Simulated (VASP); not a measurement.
# ZnAg (Pm-3m) in VASP: further runs

The runs below take ZnAg through single point, with PBE.

Everything below comes from runs of VASP 6.6.1. Logs are shortened: lines on timing, memory, paths and dates and some standing lists are left out, and cuts for length are marked.

## 1. The crystal as given

Symmetry: Pm-3m, No. 221, cubic system. The conventional cell has a = 3.156 Å, b = 3.156 Å, c = 3.156 Å, α = 90.00°, β = 90.00°, γ = 90.00°. Zn (site symmetry m-3m) has 8 Ag at 2.73 Å as nearest neighbours. Around Ag (site symmetry m-3m) lie 8 Zn at 2.73 Å.

## 2. Single point, PBE (cell and atoms relaxed tightly for response)

INCAR reads:

```
SYSTEM = ZnAg
ALGO = Normal
EDIFF = 1E-6
ENCUT = 520
GGA = PE
ISIF = 2
ISMEAR = -1
LASPH = .TRUE.
LCHARG = .TRUE.
LELF = .TRUE.
LREAL = .FALSE.
LVHAR = .TRUE.
LWAVE = .FALSE.
NBANDS = 18
NELM = 100
PREC = Accurate
SIGMA = 0.15
```

KPOINTS reads:

```
k-points
0
G
  14 14 14
  0 0 0
```

POSCAR reads:

```
ZnAg
1.0
    3.1839906416      0.0000000000      0.0000000000
    0.0000000000      3.1839906416      0.0000000000
    0.0000000000      0.0000000000      3.1839906416
Zn Ag
1 1
Direct
    0.5000000000      0.5000000000      0.5000000000
    0.0000000000      0.0000000000      0.0000000000
```

Potentials or basis: VASP PAW PBE potentials, release 64 (Zn, Ag).

Run with:

```
$ cat potpaw_PBE.64/Zn/POTCAR potpaw_PBE.64/Ag/POTCAR > POTCAR
$ mpirun -np 1 vasp_std > vasp.out
```

OUTCAR:

```text
SYSTEM = ZnAg
   EDIFF = 1E-6
   ENCUT = 520
   GGA = PE
   ISIF = 2
   ISMEAR = -1
   LASPH = .TRUE.
   LREAL = .FALSE.
   NELM = 100
   PREC = Accurate

 ion  position               nearest neighbor table
   1  0.500  0.500  0.500-   2 2.76   2 2.76   2 2.76   2 2.76   2 2.76   2 2.76   2 2.76   2 2.76

   2  0.000  0.000  0.000-   1 2.76   1 2.76   1 2.76   1 2.76   1 2.76   1 2.76   1 2.76   1 2.76

  LATTYP: Found a simple cubic cell.
 ALAT       =     3.1839906416

  Lattice vectors:

 A1 = (   3.1839906416,   0.0000000000,   0.0000000000)
 A2 = (   0.0000000000,   3.1839906416,   0.0000000000)
 A3 = (   0.0000000000,   0.0000000000,   3.1839906416)

Analysis of symmetry for initial positions (statically):
=====================================================================
 Subroutine PRICEL returns:
 Original cell was already a primitive cell.

 Routine SETGRP: Setting up the symmetry group for a
 simple cubic supercell.

 Subroutine GETGRP returns: Found 48 space group operations
 (whereof 48 operations were pure point group operations)
 out of a pool of 48 trial point group operations.

The static configuration has the point symmetry O_h .

Analysis of symmetry for dynamics (positions and initial velocities):
=====================================================================
 Subroutine PRICEL returns:
 Original cell was already a primitive cell.

 Routine SETGRP: Setting up the symmetry group for a
 simple cubic supercell.

 Subroutine GETGRP returns: Found 48 space group operations
 (whereof 48 operations were pure point group operations)
 out of a pool of 48 trial point group operations.

The dynamic configuration has the point symmetry O_h .

 Subroutine INISYM returns: Found 48 space group operations
 (whereof 48 operations are pure point group operations),
 and found     1 'primitive' translations

----------------------------------------------------------------------------------------

                                     Primitive cell

  volume of cell :      32.2786

  direct lattice vectors                    reciprocal lattice vectors
     3.183990642  0.000000000  0.000000000     0.314071275  0.000000000  0.000000000
     0.000000000  3.183990642  0.000000000     0.000000000  0.314071275  0.000000000
     0.000000000  0.000000000  3.183990642     0.000000000  0.000000000  0.314071275

  length of vectors
     3.183990642  3.183990642  3.183990642     0.314071275  0.314071275  0.314071275

  position of ions in fractional coordinates (direct lattice)
     0.500000000  0.500000000  0.500000000
     0.000000000  0.000000000  0.000000000

  ion indices of the primitive-cell ions
   primitive index   ion index
                 1           1
                 2           2

----------------------------------------------------------------------------------------

 KPOINTS: k-points

Automatic generation of k-mesh.
 Grid dimensions read from file:
 generate k-points for:   14   14   14

 Generating k-lattice:

  Cartesian coordinates                     Fractional coordinates (reciprocal lattice)
     0.022433662  0.000000000  0.000000000     0.071428571  0.000000000  0.000000000
     0.000000000  0.022433662  0.000000000     0.000000000  0.071428571  0.000000000
     0.000000000  0.000000000  0.022433662     0.000000000  0.000000000  0.071428571

  Length of vectors
     0.022433662  0.022433662  0.022433662

  Shift w.r.t. Gamma in fractional coordinates (k-lattice)
     0.000000000  0.000000000  0.000000000

 Subroutine IBZKPT returns following result:
 ===========================================

 Found    120 irreducible k-points:

 Following reciprocal coordinates:
            Coordinates               Weight
  0.000000  0.000000  0.000000      1.000000
  0.071429  0.000000  0.000000      6.000000
  0.142857  0.000000  0.000000      6.000000
  0.214286  0.000000  0.000000      6.000000
  0.285714  0.000000  0.000000      6.000000
  0.357143  0.000000  0.000000      6.000000
[... 16 lines left out ...]
  0.285714  0.214286  0.000000     24.000000
  0.357143  0.214286  0.000000     24.000000
 [... further k-points ...]
   k-points           NKPTS =    120   k-points in BZ     NKDIM =    120   number of bands    NBANDS=     18
   number of dos      NEDOS =    301   number of ions     NIONS =      2
   total plane-waves  NPLWV =  13824
   dimension x,y,z NGX =    24 NGY =   24 NGZ =   24
   dimension x,y,z NGXF=    48 NGYF=   48 NGZF=   48
   ions per type =               1   1
   NGX,Y,Z   is equivalent  to a cutoff of  12.53, 12.53, 12.53 a.u.
   NGXF,Y,Z  is equivalent  to a cutoff of  25.06, 25.06, 25.06 a.u.
 SYSTEM =  ZnAg
   PREC   = accura    normal or accurate (medium, high low for compatibility)
   ISTART =      0    job   : 0-new  1-cont  2-samecut
   ICHARG =      2    charge: 1-file 2-atom 10-const
   ISPIN  =      1    spin polarized calculation?
   LNONCOLLINEAR =      F non collinear calculations
   LSORBIT =      F    spin-orbit coupling
   LASPH  =      T    aspherical Exc in radial PAW
   ENCUT  =  520.0 eV  38.22 Ry    6.18 a.u.   5.92  5.92  5.92*2*pi/ulx,y,z
   NELM   =    100;   NELMIN=  2; NELMDL= -5     # of ELM steps
   EDIFF  = 0.1E-05   stopping-criterion for ELM
   LREAL  =      F    real-space projection
   EDIFFG = 0.1E-04   stopping-criterion for IOM
   NSW    =      0    number of steps for IOM
   IBRION =     -1    ionic relax: 0-MD 1-quasi-New 2-CG
   NFREE  =      0    steps in history (QN), initial steepest desc. (CG)
   ISIF   =      2    stress and relaxation
   ISYM   =      2    0-nonsym 1-usesym 2-fastsym
   POTIM  = 0.5000    time-step for ionic-motion
   TEBEG  =    0.0;   TEEND  =   0.0 temperature during run
   PSTRESS=    0.0 pullay stress
   NELECT =      23.0000    total number of electrons
   NUPDOWN=      -1.0000    fix difference up-down
   EMIN   =  10.00;   EMAX   =-10.00  energy-range for DOS
   EFERMI =   0.00;   METHOD = LEGACY
   ISMEAR =    -1;   SIGMA  =   0.15  broadening in eV -4-tet -1-fermi 0-gaus
   EFERMI_NEDOS =   21; number of points for ismear=-14 and -15
   IALGO  =     38    algorithm
   IMIX   =      4    mixing-type and parameters
     AMIX     =   0.40;   BMIX     =  1.00
     AMIX_MAG =   1.60;   BMIX_MAG =  1.00
  volume/ion in A,a.u.               =      16.14       108.91
  Fermi-wavevector in a.u.,A,eV,Ry     =   1.462219  2.763193 29.090392  2.138083
  Thomas-Fermi vector in A             =   2.578458
   LORBIT       =      0    0 simple, 1 ext, 2 COOP (PROOUT), +10 PAW based schemes
   GGA     = PE    functional components
   LHFCALC =     F    Hartree Fock is set to
   AEXX    =    0.0000 exact exchange contribution
   IVDW    =     0    specifies the selected vdW correction
   LEPSILON=     F    determine dielectric tensor
   LRPA    =     F    only Hartree local field effects (RPA)
 non-spin polarized calculation
  energy-cutoff  :      520.00
  volume of cell :       32.28
 maximum number of plane-waves:       912
 NGX is ok and might be reduce to    24
   NGX = 11   NGY = 11   NGZ = 11

 number of electron      23.0000033 magnetization

 Free energy of the ion-electron system (eV)
  ---------------------------------------------------
  ext. energy  EPLUGINS =         0.00000000
  ---------------------------------------------------
  free energy    TOTEN  =        -3.93631486 eV

  energy without entropy =       -3.89918509  energy(sigma->0) =       -3.91774998

 E-fermi :   6.1031     XC(G=0): -11.9196

 val. band max:        6.0030877293   @ k =   0.3571   0.2857   0.0714
 cond. band min:       6.1175585464   @ k =   0.5000   0.5000   0.2143
 fundamental gap:      0.1144708171
 Fermi energy:         6.1031320306

 k-point     1 :       0.0000    0.0000    0.0000
  band No.  band energies     occupation
      1      -3.1693      2.00000
      2      -1.7447      2.00000
      3      -1.7447      2.00000
      4      -1.2023      2.00000
      5      -1.2023      2.00000
      6      -1.2023      2.00000
[... 10 lines left out ...]
     17      16.9728      0.00000
     18      25.1693      0.00000

 k-point     2 :       0.0714    0.0000    0.0000
  band No.  band energies     occupation
      1      -3.0867      2.00000
      2      -1.7304      2.00000
      3      -1.7236      2.00000
      4      -1.2039      2.00000
      5      -1.2039      2.00000
      6      -1.1964      2.00000
[... 10 lines left out ...]
     17      17.5863      0.00000
     18      24.7529      0.00000

 k-point     3 :       0.1429    0.0000    0.0000
  band No.  band energies     occupation
      1      -2.8427      2.00000
      2      -1.6896      2.00000
      3      -1.6634      2.00000
      4      -1.2082      2.00000
      5      -1.2082      2.00000
      6      -1.1797      2.00000
[... 10 lines left out ...]
     17      19.3164      0.00000
     18      23.8917      0.00000

 k-point     4 :       0.2143    0.0000    0.0000
  band No.  band energies     occupation
      1      -2.4521      2.00000
      2      -1.6284      2.00000
      3      -1.5703      2.00000
      4      -1.2137      2.00000
      5      -1.2137      2.00000
      6      -1.1553      2.00000
[... 375 lines left out ...]
      4      -1.2982      2.00000
      5      -1.1402      2.00000
      6      -1.1057      2.00000
[... 10 lines left out ...]
     17      21.5432      0.00000
     18      22.1269      0.00000

 k-point    23 :       0.2857    0.2143    0.0000
  band No.  band energies     occupation
      1      -1.7256      2.00000
      2      -1.5154      2.00000
      3      -1.3421      2.00000
      4      -1.3207      2.00000
      5      -1.1617      2.00000
      6      -0.8630      2.00000
[... 10 lines left out ...]
     17      21.4608      0.00000
     18      21.4983      0.00000

 k-point    24 :       0.3571    0.2143    0.0000
  band No.  band energies     occupation
      1      -1.6234      2.00000
      2      -1.5023      2.00000
      3      -1.3296      2.00000
      4      -1.2749      2.00000
      5      -1.1949      2.00000
      6      -0.4558      2.00000
[... 10 lines left out ...]
     17      20.1662      0.00000
     18      20.7288      0.00000

 [... further k-points ...]

------------------------ aborting loop because EDIFF is reached ----------------------------------------

  FORCE on cell =-STRESS in cart. coord.  units (eV):
  Direction    XX          YY          ZZ          XY          YZ          ZX
  --------------------------------------------------------------------------------------
  -------------------------------------------------------------------------------------
  Total        0.0180729      0.0180729      0.0180729     -0.0000000      0.0000000     -0.0000000
  in kB        0.8970637      0.8970637      0.8970637     -0.0000000      0.0000000     -0.0000000
  external PRESSURE =       0.8970637 kB  Pullay stress =       0.0000000 kB

 VOLUME and BASIS-vectors are now :
 -----------------------------------------------------------------------------
  energy-cutoff  :      520.00
  volume of cell :       32.28
      direct lattice vectors                 reciprocal lattice vectors
     3.183990642  0.000000000  0.000000000     0.314071275  0.000000000  0.000000000
     0.000000000  3.183990642  0.000000000     0.000000000  0.314071275  0.000000000
     0.000000000  0.000000000  3.183990642     0.000000000  0.000000000  0.314071275

 POSITION                                       TOTAL-FORCE (eV/Angst)
 -----------------------------------------------------------------------------------
      1.59200      1.59200      1.59200         0.000000      0.000000      0.000000
      0.00000      0.00000      0.00000         0.000000      0.000000      0.000000
 -----------------------------------------------------------------------------------
    total drift:                                0.000000      0.000000     -0.000000

  FREE ENERGIE OF THE ION-ELECTRON SYSTEM (eV)
  ---------------------------------------------------
  free  energy   TOTEN  =        -3.9363148610 eV

  energy  without entropy=       -3.8991850909  energy(sigma->0) =       -3.91774998
```

Wall time 16 s (1 thread of Intel Xeon 6975P-C (Granite Rapids), shared host); peak memory 0.19 GiB.

What came out:

```yaml
Free_energy: -3.9363 eV
Pressure: 0.1 GPa
Band_gap_on_the_k_mesh: none (metal or under the smearing width)
```

## 3. Single point, PBE

INCAR reads:

```
SYSTEM = ZnAg
  ALGO = Normal
  EDIFF = 1E-6
  ENCUT = 520
  GGA = PE
  ISIF = 2
  ISMEAR = 0
  LASPH = .TRUE.
  LCHARG = .FALSE.
  LREAL = .FALSE.
  LWAVE = .FALSE.
  NBANDS = 18
  NELM = 100
  PREC = Accurate
  SIGMA = 0.1
```

KPOINTS reads:

```
k-points
0
G
  6 6 6
  0 0 0
```

POSCAR reads:

```
ZnAg
1.0
    3.1560000000      0.0000000000      0.0000000000
    0.0000000000      3.1560000000      0.0000000000
    0.0000000000      0.0000000000      3.1560000000
Zn Ag
1 1
Direct
    0.5000000000      0.5000000000      0.5000000000
    0.0000000000      0.0000000000      0.0000000000
```

Potentials or basis: VASP PAW PBE potentials, release 64 (Zn, Ag).

Run with:

```
$ cat potpaw_PBE.64/Zn/POTCAR potpaw_PBE.64/Ag/POTCAR > POTCAR
$ mpirun -np 1 vasp_std > vasp.out
```

Run time: 12 s. Hardware: 1 thread of Intel Xeon Platinum 8488C (Sapphire Rapids), shared host; peak memory 0.13 GiB.

Results (log left out):

| Quantity | Value |
| --- | --- |
| Free energy | -3.8403 eV |
| Pressure | 3.3 GPa |
| Band gap on the k mesh | none (metal or under the smearing width) |

Levels at points of the mesh, in eV from the Fermi level:
```tsv
k point	band 7	band 8	band 9	band 10	band 11	band 12	band 13	band 14	band 15	band 16
(0.00, 0.00, 0.00)	-5.51	-5.51	-4.38	-4.38	-4.38	5.33	5.33	5.33	10.28	11.04
(0.50, 0.00, 0.00)	-5.79	-5.20	-5.18	-5.18	-4.52	-2.67	10.47	10.47	10.90	11.41
(0.50, 0.50, 0.00)	-5.19	-4.57	-4.57	-4.03	-1.63	-1.63	1.37	2.21	10.77	13.22
(0.50, 0.50, 0.50)	-6.25	-6.25	-4.00	-4.00	1.66	4.09	4.09	4.09	4.68	4.68
```
